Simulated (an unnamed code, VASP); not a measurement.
**Cross-check of CaS (Oldhamite) between VASP and the unnamed code**

One calculation is typed for both programs; each brings its own data sets. How far apart do they land? The cell is taken from a series of runs on this material, whose earlier steps may have relaxed, scaled, displaced or heated it; both programs get it as it stands.

Program: the unnamed code. Level of theory: plane waves, with VASP 6.6.1 beside it; PBE. Results are calculated unless marked as measured.

### Step 1. Set-up

Symmetry: Fm-3m, No. 225, cubic system. The conventional cell has a = 5.710 Å, b = 5.710 Å, c = 5.710 Å, α = 90.00°, β = 90.00°, γ = 90.00°. Nearest to Ca lie 6 S at 2.86 Å. S has 6 Ca at 2.86 Å nearest. Farther neighbours and most contacts between anions are not listed.

Coordinates:

```cif
data_structure
_symmetry_space_group_name_H-M 'P 1'
_symmetry_Int_Tables_number 1
_cell_length_a 4.0376
_cell_length_b 4.0376
_cell_length_c 4.0376
_cell_angle_alpha 60.000
_cell_angle_beta 60.000
_cell_angle_gamma 60.000
_cell_volume 46.54
loop_
_atom_site_label
_atom_site_type_symbol
_atom_site_fract_x
_atom_site_fract_y
_atom_site_fract_z
_atom_site_occupancy
Ca1 Ca 0.00000 0.00000 0.00000 1
S2 S 0.50000 0.50000 0.50000 1
```

### Step 2. The unnamed code: relaxation of cell and atoms, PBE

Unnamed-code runs on norm-conserving files, of PseudoDojo where its log says so.

The relaxed volume is the usual yardstick between codes: in a stiff, nearly cubic crystal its relative difference is about their pressure difference at one cell divided by the bulk modulus.

Contents of input.yaml:

```yaml
crystal:
  lattice:
    - [0.0, 2.8550061345, 2.8550061345]
    - [2.8550061345, 0.0, 2.8550061345]
    - [2.8550061345, 2.8550061345, 0.0]
  atoms:
    - { symbol: Ca, position: [0.0, 0.0, 0.0] }
    - { symbol: S, position: [0.5, 0.5, 0.5] }
kpoints:
  mp_grid: { grid: [8, 8, 8] }
hamiltonian:
  xc: pbe
  pseudopotentials: { kind: nc, accuracy: standard }
scf:
  occupations: { method: fixed }
output:
  forces: true
  stress: true
  eigenvalues: true
  write_density: true
  write_potential: true
  elf: true
  volumetric_format: npy
relax:
  adjacent_minimum: "off"
  f_tol: 0.001
  max_steps: 60
  cell: { stress_tol: 0.01 }
```

Run with:

```bash
$ dft run input.yaml --threads 4 --pin off --max-ram 7168MiB --backend cpu --events-out ev --progress --plain --runs-dir out
```

Numbers of over 12 decimals in the logs are rounded to 6 here.

The log of the run:

```text
Engine: dft, aarch64-unknown-linux-gnu
Pseudopotentials: kind: nc
Pseudopotential: Ca, nc, valence charge 10, recommended cutoff 925.187132 eV (normal), Ca.nc.paw (PseudoDojo's, or run here from an input of PseudoDojo's; its table is named by hamiltonian.pseudopotentials.accuracy)
Pseudopotential: S, nc, valence charge 6, recommended cutoff 770 eV (normal), S.nc.paw (PseudoDojo's, or run here from an input of PseudoDojo's; its table is named by hamiltonian.pseudopotentials.accuracy)
Functional definition: PBE
  parameter kappa = 0.804
  parameter beta = 0.066725
  exchange = pbe_x(kappa = kappa, mu = beta*pi^2/3)
  correlation = pbe_c(beta = beta)
Crystal: 2 atoms, lattice volume = 46.543 Å³
Basis set: ecut = 925.187132 eV, 2975 PW (Γ), exchange–correlation on 90×90×90 points (8 copies of the dense FFT grid, shifted against one another)
Bands: 12, of which v1, the nominal top of the filled ones, is band 8 counted from 1 (7 counted from 0)
Symmetry: 48 space group operations
Space group: Fm-3m (ITA 225), of the structure as read, at distance tolerance 3.6e-5 Å
k-points: 29 of 512
Non-local potential: Ca, projectors of the file, l = 0: 2, l = 1: 2, l = 2: 2
Non-local potential: S, projectors of the file, l = 0: 2, l = 1: 2, l = 2: 2
Initial density: superposition of atomic densities (chi_scale 0.1, normalization cell, long waves kept (reshape's long-wave potential 0.00 eV rms))
Initial wavefunctions: pseudopotential atomic-orbital guess
Functional: x = pbe(κ = 0.804, μ = 0.219515), c = pbe(β = 0.066725)
SCF iter   1: F=—  HF=-1357.455118 eV  |F-HF|=—  |Δ(HF+E_count)|=         —  Δρ=3.80e-2  dr2=8.46e-1  ethr=3.10e-3  ⟨swp⟩=6.8  Hψ=2397  notcnv=0  defer=37
preconditioner: auto → none  [insulator: Δε(μ)=1.711 eV  Ē_g=8.292 eV  n_scr=14 (ndim 8)  ℏωp=15.4 eV  f_vac=0.000  ε∞_Penn≈4.4]
SCF iter   2: F=—  HF=-1357.180157 eV  |F-HF|=—  |Δ(HF+E_count)|=   2.75e-1  Δρ=1.35e-2  dr2=1.12e-1  ethr=3.10e-3  ⟨swp⟩=3.7  Hψ=1078  notcnv=0  defer=36
SCF iter   3: F=—  HF=-1357.172813 eV  |F-HF|=—  |Δ(HF+E_count)|=   7.34e-3  Δρ=6.12e-3  dr2=1.29e-2  ethr=6.98e-4  ⟨swp⟩=2.4  Hψ=532  notcnv=0  defer=51
SCF iter   4: F=—  HF=-1357.177327 eV  |F-HF|=—  |Δ(HF+E_count)|=   4.51e-3  Δρ=1.67e-3  dr2=8.80e-4  ethr=8.05e-5  ⟨swp⟩=3.0  Hψ=557  notcnv=0  defer=53
SCF iter   5: F=—  HF=-1357.178123 eV  |F-HF|=—  |Δ(HF+E_count)|=   7.96e-4  Δρ=1.92e-4  dr2=1.69e-5  ethr=5.50e-6  ⟨swp⟩=2.8  Hψ=606  notcnv=0  defer=53
SCF iter   6: F=—  HF=-1357.178178 eV  |F-HF|=—  |Δ(HF+E_count)|=   5.49e-5  Δρ=6.83e-5  dr2=3.77e-6  ethr=1.06e-7  ⟨swp⟩=2.3  Hψ=569  notcnv=0  defer=37
SCF iter   7: F=—  HF=-1357.178177 eV  |F-HF|=—  |Δ(HF+E_count)|=   1.34e-6  Δρ=2.19e-5  dr2=3.94e-7  ethr=2.35e-8  ⟨swp⟩=2.8  Hψ=573  notcnv=0  defer=36
SCF iter   8: F=-1357.178177 eV  HF=-1357.178177 eV  |F-HF|=1.83e-9  |Δ(HF+E_count)|=   1.51e-7  Δρ=1.68e-6  dr2=2.17e-9  ethr=6.25e-10  ⟨swp⟩=15.4  Hψ=3739  notcnv=0
SCF 1 converged in 8 iterations: F = -1357.178177 eV  dr2 = 2.17e-9
relax step   1: F+E_penalty+E_count = -1357.17817651 eV  Δ(F+E_penalty+E_count) = +0.000e0 eV  max|allowed force component| = 3.602e-29 eV/Å  Δτ_max = 0.0000 Å  P = -0.004 GPa  Ω = 46.543 Å³  (8 SCF iters, dr2 threshold 1.00e-7 eV, accepted)
Initial density: handed on by an earlier stage of this run
Initial wavefunctions: pseudopotential atomic-orbital guess (no wavefunctions were taken with the density)
iter 1 solved again at ethr=3.78e-7 eV; its pass at ethr=3.10e-3 eV (dr2=6.04e-5 eV) is discarded
SCF iter   1: F=—  HF=-1357.178134 eV  |F-HF|=—  |Δ(HF+E_count)|=         —  Δρ=1.62e-6  dr2=5.07e-10  ethr=3.78e-7  ⟨swp⟩=3.9  Hψ=3466  notcnv=0  defer=54
eigensolver tolerance schedule: the retry pair's looser diagonalisation over-reported the residual by 119229.70 of it (diagonalisation noise at an unbounded share of the residual, at the tolerance the schedule requests for it); recorded, not acted on — ethr = c·dr2/N_el stays at c = 1.0e-1
preconditioner: auto → none  [insulator: Δε(μ)=2.382 eV  Ē_g=9.225 eV  n_scr=14 (ndim 8)  ℏωp=15.4 eV  f_vac=0.000  ε∞_Penn≈3.8]
SCF iter   2: F=—  HF=-1357.178177 eV  |F-HF|=—  |Δ(HF+E_count)|=   4.23e-5  Δρ=1.87e-6  dr2=3.06e-9  ethr=3.17e-12  ⟨swp⟩=5.0  Hψ=1071  notcnv=0  defer=51
SCF iter   3: F=—  HF=-1357.178177 eV  |F-HF|=—  |Δ(HF+E_count)|=  7.56e-10  Δρ=1.04e-6  dr2=9.29e-10  ethr=3.17e-12  ⟨swp⟩=3.0  Hψ=600  notcnv=0  defer=51
SCF iter   4: F=—  HF=-1357.178177 eV  |F-HF|=—  |Δ(HF+E_count)|=  3.08e-10  Δρ=2.99e-7  dr2=6.77e-11  ethr=3.17e-12  ⟨swp⟩=2.8  Hψ=610  notcnv=0  defer=51
SCF iter   5: F=-1357.178177 eV  HF=-1357.178177 eV  |F-HF|=4.55e-13  |Δ(HF+E_count)|=  2.18e-11  Δρ=2.65e-8  dr2=4.62e-13  ethr=1.00e-12  ⟨swp⟩=10.5  Hψ=3136  notcnv=0
SCF 2 converged in 5 iterations: F = -1357.178177 eV  dr2 = 4.62e-13
relax step   2: F+E_penalty+E_count = -1357.17817651 eV  Δ(F+E_penalty+E_count) = -9.240e-10 eV  max|allowed force component| = 1.643e-29 eV/Å  Δτ_max = 0.0000 Å  P = -0.004 GPa  Ω = 46.543 Å³  stress off target by 4.11e-3 GPa  SCF on the basis re-selected at this cell (its energy is not comparable with the rows above)  (5 SCF iters)
basis re-selected at this cell: Δ(F+E_penalty+E_count) = -9.240e-10 eV, ΔP = +0.000 GPa vs the last step (what re-selecting the basis moved, of the pressure what is left beyond the Pulay correction that the steps carried, after the strain that the cell walked since its last selection, with what the two solves' SCF thresholds leave and, on support functions, any second-order correction that the steps lacked; it is no  [...]
SCF converged after 5 iterations
Free energy (F): -1357.178177 eV
Harris-Foulkes:  -1357.178177 eV  (|F-HF|=4.55e-13)
Internal energy: -1357.178177 eV  (E = F + TS)
E sigma→0 (E₀):  -1357.178177 eV
Fermi energy:    5.957363 eV
--- Per-component energies (eV) ---
  E_band       = -135.016198
  E_kinetic    = 467.689401
  E_local      = -975.229261  (includes V_loc(G=0)·N_el)
  E_nonlocal   = 130.454260
  E_hartree    = 258.032756
  E_xc         = -287.007858
  E_vxc        = -273.996108  (∫ρ·V_xc dr)
  E_ewald      = -951.117474
  E_smearing   = -0.000000  (= −TS)
  E_closure    = -0.000000  (closes the sum)
  Σ components = -1357.178177   (vs F -1357.178177, Δ=0.00e0)
--- Forces (eV/Å), atoms counted from 1 ---
  atom   1  Ca     0.00000000    -0.00000000     0.00000000
  atom   2  S     -0.00000000     0.00000000    -0.00000000
  max |Σ_I F_I| component: 1.76e-29 eV/Å
--- Stress (GPa, compression-positive) ---
       -0.004108       0.000000       0.000000
        0.000000      -0.004108       0.000000
        0.000000      -0.000000      -0.004108
  P = ⅓ Tr σ = -0.0041 GPa (-0.041 kbar)
--- Band table (eV; the first three rows and the last of 29) ---
  k-point 0: bands = [... 4 lower, -5.3365, 5.9574, 5.9574, 5.9574, 10.0609, 10.1220, 10.1220, 10.1220]
  k-point 1: bands = [... 4 lower, -5.2316, 5.3043, 5.7374, 5.7374, 10.1089, 10.3468, 10.3468, 10.8344]
  k-point 2: bands = [... 4 lower, -4.9657, 4.1537, 5.3029, 5.3029, 10.2347, 10.9169, 10.9169, 12.1000]
  k-point 28: bands = [... 4 lower, -4.6117, 4.1940, 4.1940, 4.4296, 10.7716, 10.7716, 11.9238, 12.3374]
--- Relaxed structure (1 steps of the walk, 1 accepted, 1 SCFs on fresh bases) ---
  F+E_penalty+E_count = -1357.17817651 eV   max|allowed force component| = 1.643e-29 eV/Å   (the final SCF, on the basis selected at the relaxed cell)
  cell:  # Å, volume = 46.5427 Å³
    - [0.0, 2.8550061345, 2.8550061345]
    - [2.8550061345, 0.0, 2.8550061345]
    - [2.8550061345, 2.8550061345, 0.0]
  atoms:
    - { symbol: Ca, position: [0.0, 0.0, 0.0] }
    - { symbol: S, position: [0.500000, 0.500000, 0.500000] }
```

It took 2 s on 4 threads of Arm Neoverse V1, shared host; peak memory 0.41 GiB.

### Step 3. VASP: relaxation of cell and atoms, PBE

The same cell, functional and mesh now go to VASP, with its own data sets.

Lines of VASP's logs that name or quote its potential files are left out.

Contents of INCAR:

```
SYSTEM = CaS
ALGO = Normal ; EDIFF = 1E-6
EDIFFG = -0.001 ; ENCUT = 600
GGA = PE ; IBRION = 2
ISIF = 3 ; ISMEAR = 0
LASPH = .True. ; LCHARG = .False.
LREAL = .False. ; LWAVE = .False.
NELM = 100 ; NSW = 80
PREC = Accurate ; SIGMA = 0.01
```

Contents of POSCAR:

```
CaS
1.0
    0.0000000000      2.8550061345      2.8550061345
    2.8550061345      0.0000000000      2.8550061345
    2.8550061345      2.8550061345      0.0000000000
Ca S
1 1
Direct
    0.0000000000      0.0000000000      0.0000000000
    0.5000000000      0.5000000000      0.5000000000
```

Contents of KPOINTS:

```
k-points
0
Gamma
  8 8 8
  0 0 0
```

The projector-augmented-wave data sets are Ca_sv and S (PBE family, release 64).

Run with:

```bash
$ mpirun -np 1 vasp_std > vasp.out
```

The log of the run:

```text
[banner, memory and clock lines left out]
POSCAR found type information on POSCAR CaS
 POSCAR found :  2 types and       2 ions
 LDA part: xc-table for (Slater+PW92), standard interpolation
 POSCAR, INCAR and KPOINTS ok, starting setup
 FFT: planning ... GRIDC
 FFT: planning ... GRID_SOFT
 FFT: planning ... GRID
 WAVECAR not read
 entering main loop
N       E                     dE             d eps       ncg     rms          rms(c)
DAV:   1     0.123892271422E+03    0.12389E+03   -0.85330E+03   696   0.140E+03
DAV:   2    -0.406284048953E+01   -0.12796E+03   -0.12352E+03   768   0.312E+02
DAV:   3    -0.102985139339E+02   -0.62357E+01   -0.61669E+01   896   0.645E+01
DAV:   4    -0.106189402215E+02   -0.32043E+00   -0.31991E+00  1188   0.132E+01
DAV:   5    -0.106231954415E+02   -0.42552E-02   -0.42546E-02   900   0.158E+00    0.504E+00
DAV:   6    -0.103648815843E+02    0.25831E+00   -0.64904E-01   876   0.409E+00    0.348E+00
DAV:   7    -0.103591031245E+02    0.57785E-02   -0.15679E-01  1072   0.251E+00    0.174E+00
DAV:   8    -0.103652806197E+02   -0.61775E-02   -0.22564E-02   856   0.140E+00    0.160E-01
DAV:   9    -0.103652881301E+02   -0.75104E-05   -0.20867E-03   908   0.394E-01    0.104E-01
DAV:  10    -0.103655720502E+02   -0.28392E-03   -0.57169E-04  1000   0.197E-01    0.317E-02
DAV:  11    -0.103656043871E+02   -0.32337E-04   -0.14208E-04   916   0.119E-01    0.209E-02
DAV:  12    -0.103656040762E+02    0.31088E-06   -0.92013E-06   912   0.228E-02
   1 F= -.10365604E+02 E0= -.10365604E+02  d E =-.103656E+02
       N       E                     dE             d eps       ncg     rms          rms(c)
DAV:   1    -0.103679568965E+02   -0.23525E-02   -0.64260E-02   772   0.275E+00    0.314E-01
DAV:   2    -0.103662576981E+02    0.16992E-02   -0.46241E-03   856   0.683E-01    0.145E-01
DAV:   3    -0.103657191822E+02    0.53852E-03   -0.22795E-03  1220   0.438E-01    0.624E-02
DAV:   4    -0.103657331088E+02   -0.13927E-04   -0.56456E-05   888   0.862E-02    0.367E-02
DAV:   5    -0.103657414140E+02   -0.83052E-05   -0.74690E-05  1128   0.295E-02    0.666E-03
DAV:   6    -0.103657414000E+02    0.13978E-07   -0.11176E-06   764   0.823E-03
   2 F= -.10365741E+02 E0= -.10365741E+02  d E =-.137324E-03
       N       E                     dE             d eps       ncg     rms          rms(c)
DAV:   1    -0.103658123654E+02   -0.70951E-04   -0.19239E-03   768   0.475E-01    0.535E-02
DAV:   2    -0.103657599996E+02    0.52366E-04   -0.13111E-04   876   0.114E-01    0.240E-02
DAV:   3    -0.103657446661E+02    0.15333E-04   -0.66709E-05  1232   0.745E-02    0.111E-02
DAV:   4    -0.103657461928E+02   -0.15267E-05   -0.15014E-06   776   0.140E-02    0.655E-03
DAV:   5    -0.103657486932E+02   -0.25005E-05   -0.21228E-06   920   0.574E-03    0.112E-03
DAV:   6    -0.103657485195E+02    0.17374E-06   -0.12372E-07   504   0.249E-03
   3 F= -.10365749E+02 E0= -.10365749E+02  d E =-.144443E-03
[... lines that VASP prints between these steps are left out, but for these:]
 reached required accuracy - stopping structural energy minimisation
```

OUTCAR, selected parts (step 3):

```text
 ion  position               nearest neighbor table
   1  0.000  0.000  0.000-   2 2.86   2 2.86   2 2.86   2 2.86   2 2.86   2 2.86
   2  0.500  0.500  0.500-   1 2.86   1 2.86   1 2.86   1 2.86   1 2.86   1 2.86

----------------------------------------------------------------------------------------

  volume of cell :      46.5427

  direct lattice vectors                    reciprocal lattice vectors
     0.000000000  2.855006134  2.855006134    -0.175130972  0.175130972  0.175130972
     2.855006134  0.000000000  2.855006134     0.175130972 -0.175130972  0.175130972
     2.855006134  2.855006134  0.000000000     0.175130972  0.175130972 -0.175130972

 Following reciprocal coordinates:
            Coordinates               Weight
  0.000000  0.000000  0.000000      1.000000
  0.125000  0.000000  0.000000      8.000000
  0.250000  0.000000  0.000000      8.000000
  0.375000  0.000000  0.000000      8.000000
  0.500000  0.000000  0.000000      4.000000
  0.125000  0.125000  0.000000      6.000000
  0.250000  0.125000  0.000000     24.000000
  0.375000  0.125000  0.000000     24.000000
  0.500000  0.125000  0.000000     24.000000
 -0.375000  0.125000  0.000000     24.000000
 -0.250000  0.125000  0.000000     24.000000
 -0.125000  0.125000  0.000000     12.000000
  0.250000  0.250000  0.000000      6.000000
  0.375000  0.250000  0.000000     24.000000
  0.500000  0.250000  0.000000     24.000000
 -0.375000  0.250000  0.000000     24.000000
 -0.250000  0.250000  0.000000     12.000000
  0.375000  0.375000  0.000000      6.000000
  0.500000  0.375000  0.000000     24.000000
 -0.375000  0.375000  0.000000     12.000000
  0.500000  0.500000  0.000000      3.000000
  0.375000  0.250000  0.125000     24.000000
  0.500000  0.250000  0.125000     48.000000
 -0.375000  0.250000  0.125000     24.000000
 [... further k-points ...]
   k-points           NKPTS =     29   k-points in BZ     NKDIM =     29   number of bands    NBANDS=     12
[...]
2     -17.7212      2.00000
      3     -17.6005      2.00000
      4     -17.5937      2.00000
      5      -7.8845      2.00000
      6      -0.2117      2.00000
      7       1.3749      2.00000
      8       1.5551      2.00000
      9       7.4810      0.00000
     10       8.6443      0.00000
     11       8.8731      0.00000
     12       9.0527      0.00000

 k-point    10 :      -0.3750    0.1250    0.0000
  band No.  band energies     occupation
      1     -36.5868      2.00000
      2     -17.7145      2.00000
      3     -17.6041      2.00000
      4     -17.5888      2.00000
      5      -7.9171      2.00000
      6      -0.1277      2.00000
      7       1.4449      2.00000
      8       1.5397      2.00000
      9       7.5961      0.00000
     10       8.4030      0.00000
     11       8.6393      0.00000
     12       9.1744      0.00000

 k-point    11 :      -0.2500    0.1250    0.0000
  band No.  band energies     occupation
      1     -36.5898      2.00000
      2     -17.6751      2.00000
      3     -17.6008      2.00000
      4     -17.5822      2.00000
      5      -8.1326      2.00000
      6       0.4571      2.00000
      7       1.7484      2.00000
      8       1.7685      2.00000
      9       7.1441      0.00000
     10       7.6898      0.00000
     11       8.2567      0.00000
     12       8.4217      0.00000

 k-point    12 :      -0.1250    0.1250    0.0000
  band No.  band energies     occupation
      1     -36.5936      2.00000
      2     -17.6274      2.00000
      3     -17.5902      2.00000
      4     -17.5778      2.00000
      5      -8.3877      2.00000
      6       1.3003      2.00000
      7       2.1059      2.00000
      8       2.2093      2.00000
      9       6.9456      0.00000
     10       7.1711      0.00000
     11       7.4382      0.00000
     12       7.6580      0.00000

 [... further k-points ...]

------------------------ aborting loop because EDIFF is reached ----------------------------------------

  FORCE on cell =-STRESS in cart. coord.  units (eV):
  Direction    XX          YY          ZZ          XY          YZ          ZX
  --------------------------------------------------------------------------------------
  augment     9.29728     9.29728     9.29728    -0.00000    -0.00000    -0.00000
  -------------------------------------------------------------------------------------
  Total       -0.0003766     -0.0003766     -0.0003766      0.0000000     -0.0000000     -0.0000000
  in kB       -0.0129111     -0.0129111     -0.0129111      0.0000000     -0.0000000     -0.0000000
  external PRESSURE =      -0.0129111 kB  Pullay stress =       0.0000000 kB

 VOLUME and BASIS-vectors are now :
 -----------------------------------------------------------------------------
  energy-cutoff  :      600.00
  volume of cell :       46.74
      direct lattice vectors                 reciprocal lattice vectors
     0.000000000  2.859004107  2.859004107    -0.174886073  0.174886073  0.174886073
     2.859004107  0.000000000  2.859004107     0.174886073 -0.174886073  0.174886073
     2.859004107  2.859004107 -0.000000000     0.174886073  0.174886073 -0.174886073

 POSITION                                       TOTAL-FORCE (eV/Angst)
 -----------------------------------------------------------------------------------
      0.00000      0.00000      0.00000         0.000000      0.000000      0.000000
      2.85900      2.85900      2.85900        -0.000000     -0.000000     -0.000000
 -----------------------------------------------------------------------------------
    total drift:                                0.000000     -0.000000     -0.000000

  FREE ENERGIE OF THE ION-ELECTRON SYSTEM (eV)
  ---------------------------------------------------
  free  energy   TOTEN  =       -10.3657485195 eV

  energy  without entropy=      -10.3657485195  energy(sigma->0) =      -10.36574852

 reached required accuracy - stopping structural energy minimisation

[... 12 further parts left out ...]
```

CONTCAR:

```
CaS
   1.00000000000000
     0.0000000000000000    2.8590041066187211    2.8590041066187211
     2.8590041066187211    0.0000000000000000    2.8590041066187211
     2.8590041066187211    2.8590041066187211   -0.0000000000000000
  Ca              S
     1     1
Direct
     0.0000000000000000    0.0000000000000000    0.0000000000000000
     0.5000000000000000    0.5000000000000000    0.5000000000000000
```

### Step 4. Side by side

Known differences besides the potentials themselves: fixed occupations in the unnamed code, narrow Gaussian smearing in VASP; the cutoff is 925.187 eV in the unnamed code and 600 eV in VASP; the unnamed code adds a Pulay correction to the stress that steers its cell, VASP none. Total energies have different zeros and are not compared.

Both answers:

```tsv
quantity	unnamed code	VASP	difference
volume (Å³)	46.54	46.74	-0.42 %
edge a after relaxation, in the typed setting (Å)	4.038	4.043	-0.14 %
```

### Step 5. What came out

```json
{"difference in volume (relaxation of cell and atoms, PBE)": "-0.42 %"}
```

**Reading.** The difference in volume is -0.42 % (relaxation of cell and atoms, PBE), within the 1.2 % picked in this series as the mark of a large difference, as far as the stopping tolerances let one tell. Such differences can come from data sets, numerical settings and the points named under the comparisons, not from the functional's error against experiment.

[Lines on the potential files, build, host, timing and source positions are cut from VASP's logs without a mark.]

[Logs are printed without paths, hosts, clocks, repeated set-up lines and the standing remarks that a program may print on its own settings, such as how far it seeks lower states.]

[Hosts, paths, dates, database ids (printed as entryN), source tags and the programs' standing remarks are cut or masked in the printed files.]

[VASP runs that did not converge can be left out without a line of their own.]
